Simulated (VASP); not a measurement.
# KMnAs: input slips in a magnetic run and what they do

Some runs on the magnet KMnAs get a fault in the input on purpose. Which of them show, and how? The starting structure is a computed structure from the Materials Project. The reference starts from ferromagnetic moments.

Main program and level: VASP 6.6.1; Kohn-Sham DFT with plane waves and PAW; PBEsol.

## 1. The structure

Symmetry: P4/nmm, No. 129, tetragonal system. The conventional cell has a = 4.372 Å, b = 4.372 Å, c = 7.975 Å, α = 90.00°, β = 90.00°, γ = 90.00°. As has 4 Mn at 2.58 Å and 6 K at 3.40 to 4.13 Å and 4 As at 4.12 Å nearest. Nearest to Mn lie 4 As at 2.58 Å and 4 Mn at 3.09 Å and 4 K at 3.53 Å. Nearest to K lie 6 As at 3.40 to 4.13 Å and 4 Mn at 3.53 Å and 4 K at 3.94 Å. Farther neighbours are not listed.

Structure file:

```cif
data_structure
_symmetry_space_group_name_H-M 'P 1'
_symmetry_Int_Tables_number 1
_cell_length_a 4.3719
_cell_length_b 4.3719
_cell_length_c 7.9746
_cell_angle_alpha 90.000
_cell_angle_beta 90.000
_cell_angle_gamma 90.000
_cell_volume 152.42
loop_
_atom_site_label
_atom_site_type_symbol
_atom_site_fract_x
_atom_site_fract_y
_atom_site_fract_z
_atom_site_occupancy
As1 As 0.00000 0.50000 0.82927 1
As2 As 0.50000 0.00000 0.17073 1
Mn3 Mn 0.00000 0.00000 0.00000 1
Mn4 Mn 0.50000 0.50000 0.00000 1
K5 K 0.00000 0.50000 0.34714 1
K6 K 0.50000 0.00000 0.65286 1
```

## 2. Reference run

INCAR

```
SYSTEM = KMnAs
PREC = Accurate
ENCUT = 400
EDIFF = 1E-06
NELM = 150
ISMEAR = 1
SIGMA = 0.1
LREAL = .FALSE.
ALGO = Normal
GGA = PS
NBANDS = 36
ISPIN = 2
MAGMOM = 0 0 4 4 0 0
LMAXMIX = 4
LORBIT = 11
LWAVE = .FALSE.
LCHARG = .FALSE.
KPAR = 4
```

POSCAR

```
KMnAs
1.0
    4.3718670000      0.0000000000      0.0000000000
    0.0000000000      4.3718670000      0.0000000000
    0.0000000000      0.0000000000      7.9746310000
As Mn K
2 2 2
Direct
    0.0000000000      0.5000000000      0.8292650000
    0.5000000000      0.0000000000      0.1707350000
    0.0000000000      0.0000000000      0.0000000000
    0.5000000000      0.5000000000      0.0000000000
    0.0000000000      0.5000000000      0.3471420000
    0.5000000000      0.0000000000      0.6528580000
```

KPOINTS

```
Automatic mesh
0
Gamma
6 6 4
0 0 0
```

The projector-augmented-wave data sets are As, Mn_pv and K_sv (PBE family, release 64).

Command:

```
mpirun -np 4 vasp_std
```

Output:

```text
[banner, memory and clock lines left out]
running    4 mpi-ranks, on    1 nodes
 distrk:  each k-point on    1 cores,    4 groups
 distr:  one band on    1 cores,    1 groups

 POSCAR found type information on POSCAR AsMnK
 POSCAR found :  3 types and       6 ions
|                                                                             |
|               ----> ADVICE to this user running VASP <----                  |
|                                                                             |
|     You enforced a specific xc type in the INCAR file but a different       |
|     [... a line on the potential file left out ...]
|     I HOPE YOU KNOW WHAT YOU ARE DOING!                                     |
|                                                                             |

 LDA part: xc-table for (Slater+PW92), standard interpolation
 POSCAR, INCAR and KPOINTS ok, starting setup
 FFT: planning ... GRIDC
 FFT: planning ... GRID_SOFT
 FFT: planning ... GRID
 WAVECAR not read
 entering main loop
       N       E                     dE             d eps       ncg     rms          rms(c)
DAV:   1     0.434816599317E+03    0.43482E+03   -0.24639E+04  4912   0.120E+03
DAV:   2    -0.101563159868E+01   -0.43583E+03   -0.42153E+03  4480   0.375E+02
DAV:   3    -0.347221744049E+02   -0.33707E+02   -0.33086E+02  6232   0.100E+02
DAV:   4    -0.359002547147E+02   -0.11781E+01   -0.11640E+01  5848   0.147E+01
DAV:   5    -0.359500694105E+02   -0.49815E-01   -0.49784E-01  6552   0.248E+00    0.158E+01
DAV:   6    -0.358579650218E+02    0.92104E-01   -0.39319E+01  4936   0.422E+01    0.200E+01
DAV:   7    -0.328028098146E+02    0.30552E+01   -0.16337E+01  4988   0.306E+01    0.733E+00
DAV:   8    -0.329604062670E+02   -0.15760E+00   -0.14553E+00  5104   0.541E+00    0.439E+00
DAV:   9    -0.328613113458E+02    0.99095E-01   -0.90029E-01  5232   0.518E+00    0.207E+00
DAV:  10    -0.328883360477E+02   -0.27025E-01   -0.12799E-01  5688   0.197E+00    0.943E-01
DAV:  11    -0.328935232660E+02   -0.51872E-02   -0.54802E-02  5048   0.119E+00    0.329E-01
DAV:  12    -0.328933942466E+02    0.12902E-03   -0.49763E-03  5592   0.459E-01    0.113E-01
DAV:  13    -0.328934411662E+02   -0.46920E-04   -0.48291E-04  6012   0.964E-02    0.693E-02
DAV:  14    -0.328934976819E+02   -0.56516E-04   -0.11170E-04  5640   0.427E-02    0.235E-02
DAV:  15    -0.328935056627E+02   -0.79808E-05   -0.12571E-05  4508   0.171E-02    0.730E-03
DAV:  16    -0.328935074622E+02   -0.17995E-05   -0.15806E-06  3328   0.689E-03    0.488E-03
DAV:  17    -0.328935077390E+02   -0.27678E-06   -0.12698E-06  3088   0.573E-03
   1 F= -.32893508E+02 E0= -.32894156E+02  d E =0.194431E-02  mag=     8.0450
```

Elapsed: 3 min, on 4 MPI ranks of AMD EPYC 7R43, shared host; peak memory 1.4 GiB.

The logs omit lines about the potential files and the build; timing stands in the text.

From OUTCAR (step 2):

```text
ion  position               nearest neighbor table
   1  0.000  0.500  0.829-   3 2.58   4 2.58   3 2.58   4 2.58
   2  0.500  0.000  0.171-   3 2.58   4 2.58   4 2.58   3 2.58
   3  0.000  0.000  0.000-   1 2.58   2 2.58   1 2.58   2 2.58   4 3.09   4 3.09   4 3.09   4 3.09

  LATTYP: Found a simple tetragonal cell.
 ALAT       =     4.3718670000
 C/A-ratio  =     1.8240790491

 Subroutine GETGRP returns: Found 16 space group operations
 (whereof  8 operations were pure point group operations)

The static configuration has the point symmetry D_2d.
 The point group associated with its full space group is D_4h.

 Found     30 irreducible k-points:

   k-points           NKPTS =     30   k-points in BZ     NKDIM =     30   number of bands    NBANDS=     36

   dimension x,y,z NGX =    30 NGY =   30 NGZ =   54
   dimension x,y,z NGXF=    60 NGYF=   60 NGZF=  108

   ENCUT  =  400.0 eV  29.40 Ry    5.42 a.u.   7.13  7.13 13.00*2*pi/ulx,y,z

   NELECT =      54.0000    total number of electrons

 k-points in reciprocal lattice and weights: Automatic mesh
   0.00000000  0.00000000  0.00000000       0.007
   0.16666667  0.00000000  0.00000000       0.028
   0.33333333  0.00000000  0.00000000       0.028
   0.50000000  0.00000000  0.00000000       0.014
   0.16666667  0.16666667  0.00000000       0.028
   0.33333333  0.16666667  0.00000000       0.056
   0.50000000  0.16666667  0.00000000       0.028
   0.33333333  0.33333333  0.00000000       0.028
   0.50000000  0.33333333  0.00000000       0.028
[...]
0.50000000  0.33333333  0.50000000       0.028
   0.50000000  0.50000000  0.50000000       0.007

 average (electrostatic) potential at core
       1 -50.7187       2 -50.7187       3 -71.1921       4 -71.1921       5 -34.8795
       6 -34.8795

 E-fermi :   3.3054

 spin component 1
 k-point     1 :       0.0000    0.0000    0.0000
  band No.  band energies     occupation
    ...
     25       1.3751      1.00000
     26       1.4740      1.00000
     27       1.9025      1.00000
     28       1.9025      1.00000
     29       2.0742      1.00000
     30       3.5190     -0.00501
     31       3.5930     -0.00018
     32       4.4221     -0.00000
     33       4.4221     -0.00000
     34       5.0762     -0.00000
    ...

 k-point     2 :       0.1667    0.0000    0.0000
  band No.  band energies     occupation
    ...
     26       1.3697      1.00000
     27       1.4060      1.00000
     28       1.5504      1.00000
     29       2.5193      1.00000
     30       3.0655      1.00180
     31       3.6170     -0.00005
     32       4.3032     -0.00000
     33       4.6109     -0.00000
     34       5.4506      0.00000
     35       6.0367      0.00000
    ...

 k-point     3 :       0.3333    0.0000    0.0000
  band No.  band energies     occupation
    ...
     26       1.0793      1.00000
     27       1.1825      1.00000
     28       1.2738      1.00000
     29       2.6084      1.00000
     30       3.0779      1.00298
     31       3.3488      0.16791
     32       3.9996     -0.00000
     33       5.3402      0.00000
     34       5.6489      0.00000
     35       5.9902      0.00000
    ...

 k-point     4 :       0.5000    0.0000    0.0000
  band No.  band energies     occupation
    ...
     26       0.8263      1.00000
     27       1.0738      1.00000
     28       1.0738      1.00000
     29       2.7796      1.00000
     30       2.7796      1.00000
     31       3.5854     -0.00027
     32       3.5854     -0.00027
     33       5.8070      0.00000
     34       5.8070      0.00000
     35       6.2694      0.00000
    ...

 k-point     5 :       0.1667    0.1667    0.0000
  band No.  band energies     occupation
    ...
     26       1.2935      1.00000
     27       1.3384      1.00000
     28       1.4304      1.00000
     29       2.3400      1.00000
     30       3.0537      1.00108
     31       3.4965     -0.01052
     32       3.5379     -0.00244
     33       5.0374     -0.00000
     34       5.7785      0.00000
     35       6.7037      0.00000
    ...

 k-point     6 :       0.3333    0.1667    0.0000
  band No.  band energies     occupation
    ...
     28       1.2240      1.00000
     29       2.5640      1.00000
     30       2.6499      1.00000
     31       3.1683      1.03278
     32       3.2799      0.70824
     33       5.1972     -0.00000
     34       5.6991      0.00000
     35       6.7106      0.00000
     36       6.8284      0.00000

  Total       -2.8307565     -2.8307565     -2.0413934      0.0000000      0.0000000      0.0000000
  in kB      -29.7555934    -29.7555934    -21.4581765      0.0000000      0.0000000      0.0000000
  external PRESSURE =     -26.9897877 kB  Pullay stress =       0.0000000 kB

  energy-cutoff  :      400.00
  volume of cell :      152.42
      direct lattice vectors                 reciprocal lattice vectors
     4.371867000  0.000000000  0.000000000     0.228735229  0.000000000  0.000000000
     0.000000000  4.371867000  0.000000000     0.000000000  0.228735229  0.000000000
     0.000000000  0.000000000  7.974631000     0.000000000  0.000000000  0.125397652

 POSITION                                       TOTAL-FORCE (eV/Angst)
 -----------------------------------------------------------------------------------
      0.00000      2.18593      6.61308         0.000000     -0.000000      0.358268
      2.18593      0.00000      1.36155         0.000000      0.000000     -0.358268
      0.00000      0.00000      0.00000         0.000000      0.000000     -0.000000
      2.18593      2.18593      0.00000         0.000000     -0.000000     -0.000000
      0.00000      2.18593      2.76833         0.000000      0.000000     -0.115743
      2.18593      0.00000      5.20630         0.000000      0.000000      0.115743
 -----------------------------------------------------------------------------------
    total drift:                                0.000000      0.000000      0.000000

  FREE ENERGIE OF THE ION-ELECTRON SYSTEM (eV)
  ---------------------------------------------------
  free  energy   TOTEN  =       -32.8935077390 eV

  energy  without entropy=      -32.8954520513  energy(sigma->0) =      -32.89415584

 total charge
# of ion       s       p       d       tot
------------------------------------------
    1        1.212   1.547   0.029   2.789
    2        1.212   1.547   0.029   2.789
    3        0.277   6.215   4.990  11.481
    4        0.277   6.215   4.990  11.481
    5        1.969   5.557   0.038   7.565
    6        1.969   5.557   0.038   7.565
--------------------------------------------------
tot          6.916  26.638  10.115  43.669

 magnetization (x)
# of ion       s       p       d       tot
------------------------------------------
    1        0.005  -0.071   0.010  -0.056
    2        0.005  -0.071   0.010  -0.056
    3        0.037   0.038   3.585   3.660
    4        0.037   0.038   3.585   3.660
    5        0.004   0.006   0.008   0.018
    6        0.004   0.006   0.008   0.018
--------------------------------------------------
tot          0.093  -0.054   7.206   7.245

[... 6 further parts left out ...]
```

The run shows no gap at this level; if that holds and bands cross the Fermi level widely, this k-mesh is coarse for it. The PAW data sets were made with PBE, which is usual practice but a small mismatch for other functionals. At this level the cell is under a tension of 2.7 GPa, so at these settings it is away from equilibrium.

Reference: the moments inside the Mn spheres have a mean size of 3.66 μB, and the cell carries 8.04 μB, with no gap.

## 3. Run with too few electronic steps

A slip made on purpose: too few electronic steps. Against step 2 the input has NELM = 5.

INCAR: that of step 2 with these lines changed.

```diff
@@ -4,3 +4,3 @@
 EDIFF = 1E-06
-NELM = 150
+NELM = 5
 ISMEAR = 1
```

POSCAR is that of step 2.

KPOINTS is that of step 2.

Command:

```
mpirun -np 4 vasp_std
```

Output:

```text
[banner, memory and clock lines left out]
running    4 mpi-ranks, on    1 nodes
[...]
[... a notice as in an earlier step ...]

 LDA part: xc-table for (Slater+PW92), standard interpolation
 POSCAR, INCAR and KPOINTS ok, starting setup
[...]
entering main loop
       N       E                     dE             d eps       ncg     rms          rms(c)
[... 4 cycles as in an earlier step ...]
DAV:   5    -0.359500694105E+02   -0.49815E-01   -0.49784E-01  6552   0.248E+00
|                                                                             |
|           W    W    AA    RRRRR   N    N  II  N    N   GGGG   !!!           |
|           W    W   A  A   R    R  NN   N  II  NN   N  G    G  !!!           |
|           W    W  A    A  R    R  N N  N  II  N N  N  G       !!!           |
|           W WW W  AAAAAA  RRRRR   N  N N  II  N  N N  G  GGG   !            |
|           WW  WW  A    A  R   R   N   NN  II  N   NN  G    G                |
|           W    W  A    A  R    R  N    N  II  N    N   GGGG   !!!           |
|                                                                             |
|     The electronic self-consistency was not achieved in the given           |
|     number of steps (NELM). The forces and other quantities evaluated       |
|     might not be reliable so examine the results carefully. If you find     |
|     spurious results, we suggest increasing NELM, if you were close to      |
|     convergence or switching to a different ALGO or adjusting the           |
|     density mixing parameters otherwise.                                    |
|                                                                             |

   1 F= -.35950069E+02 E0= -.35950138E+02  d E =0.206543E-03  mag=     8.0048
```

It took 65 s on 4 MPI ranks; peak memory 1.2 GiB.

OUTCAR, selected parts (step 3):

```text
  Total     -108.2515460   -108.2515460   -105.5369785      0.0000000      0.0000000      0.0000000
  in kB    -1137.8898153  -1137.8898153  -1109.3555467      0.0000000      0.0000000      0.0000000
  external PRESSURE =   -1128.3783925 kB  Pullay stress =       0.0000000 kB

 POSITION                                       TOTAL-FORCE (eV/Angst)
 -----------------------------------------------------------------------------------
      0.00000      2.18593      6.61308        -0.000000      0.000000      0.076144
      2.18593      0.00000      1.36155        -0.000000     -0.000000     -0.076144
      0.00000      0.00000      0.00000        -0.000000      0.000000     -0.000000
      2.18593      2.18593      0.00000        -0.000000      0.000000     -0.000000
      0.00000      2.18593      2.76833         0.000000     -0.000000     -0.047412
      2.18593      0.00000      5.20630        -0.000000     -0.000000      0.047412
 -----------------------------------------------------------------------------------
    total drift:                                0.000000      0.000000     -0.000000

  FREE ENERGIE OF THE ION-ELECTRON SYSTEM (eV)
  ---------------------------------------------------
  free  energy   TOTEN  =       -35.9500694105 eV

  energy  without entropy=      -35.9502759539  energy(sigma->0) =      -35.95013826

 magnetization (x)
# of ion       s       p       d       tot
------------------------------------------
    1        0.003  -0.036   0.022  -0.011
    2        0.003  -0.036   0.022  -0.011
    3        0.033   0.037   3.369   3.439
    4        0.033   0.037   3.369   3.439
    5        0.002   0.008   0.010   0.019
    6        0.002   0.008   0.010   0.019
--------------------------------------------------
tot          0.075   0.016   6.803   6.895

[... 2 parts as in an earlier step ...]

[... 1 further part left out ...]
[key lines of the parts left out:]
E-fermi :   3.9918
```

The electronic loop didn't reach EDIFF within its 5 cycles (NELM).

## 4. Run with spin polarisation switched off

A slip made on purpose: spin polarisation switched off. Against step 2 the input has no ISPIN and no MAGMOM (also changed: NELM, NBANDS and LMAXMIX).

INCAR

```
SYSTEM = KMnAs
PREC = Accurate
ENCUT = 400
EDIFF = 1E-06
NELM = 60
ISMEAR = 1
SIGMA = 0.1
LREAL = .FALSE.
ALGO = Normal
GGA = PS
NBANDS = 33
LORBIT = 11
LWAVE = .FALSE.
LCHARG = .FALSE.
KPAR = 4
```

POSCAR is that of step 3.

KPOINTS is that of step 3.

Command:

```
mpirun -np 4 vasp_std
```

Output:

```text
[... set-up lines as in an earlier step ...]
 entering main loop
       N       E                     dE             d eps       ncg     rms          rms(c)
DAV:   1     0.431126123201E+03    0.43113E+03   -0.24918E+04  2292   0.130E+03
DAV:   2     0.136686543636E+01   -0.42976E+03   -0.42025E+03  2095   0.396E+02
DAV:   3    -0.342341198827E+02   -0.35601E+02   -0.35098E+02  3027   0.107E+02
DAV:   4    -0.354631333081E+02   -0.12290E+01   -0.12206E+01  2567   0.157E+01
[...]
DAV:  15    -0.311659906698E+02   -0.64120E-05   -0.15035E-05  1972   0.181E-02    0.846E-03
DAV:  16    -0.311659918043E+02   -0.11345E-05   -0.62688E-06  2177   0.105E-02    0.426E-03
DAV:  17    -0.311659914954E+02    0.30890E-06   -0.11205E-06  1350   0.447E-03
   1 F= -.31165991E+02 E0= -.31165598E+02  d E =-.118130E-02
```

It took 92 s on 4 MPI ranks; peak memory 0.94 GiB.

From OUTCAR (step 4):

```text
  Total      -11.9377957    -11.9377957     -7.5307128      0.0000000      0.0000000      0.0000000
  in kB     -125.4845461   -125.4845461    -79.1593441      0.0000000      0.0000000      0.0000000
  external PRESSURE =    -110.0428121 kB  Pullay stress =       0.0000000 kB

 POSITION                                       TOTAL-FORCE (eV/Angst)
 -----------------------------------------------------------------------------------
      0.00000      2.18593      6.61308        -0.000000     -0.000000      1.759235
      2.18593      0.00000      1.36155         0.000000      0.000000     -1.759235
      0.00000      0.00000      0.00000        -0.000000      0.000000      0.000000
      2.18593      2.18593      0.00000        -0.000000     -0.000000      0.000000
      0.00000      2.18593      2.76833         0.000000      0.000000     -0.336580
      2.18593      0.00000      5.20630        -0.000000      0.000000      0.336580
 -----------------------------------------------------------------------------------
    total drift:                                0.000000      0.000000     -0.000000

  FREE ENERGIE OF THE ION-ELECTRON SYSTEM (eV)
  ---------------------------------------------------
  free  energy   TOTEN  =       -31.1659914954 eV

  energy  without entropy=      -31.1648101929  energy(sigma->0) =      -31.16559773

[... 1 part as in an earlier step ...]

[... 2 further parts left out ...]
[key lines of the parts left out:]
E-fermi :   3.0690
```

Without spin polarisation there are no moments by construction; the energy lies +288.1 meV an atom from the reference.

[end of part 1 of 2]

[Lines on the potential files, build, host, timing and source positions are cut from VASP's logs without a mark.]

[Logs are printed without paths, hosts, clocks, repeated set-up lines and the standing remarks that a program may print on its own settings, such as how far it seeks lower states.]

[Hosts, paths, dates, database ids (printed as entryN), source tags and the programs' standing remarks are cut or masked in the printed files.]
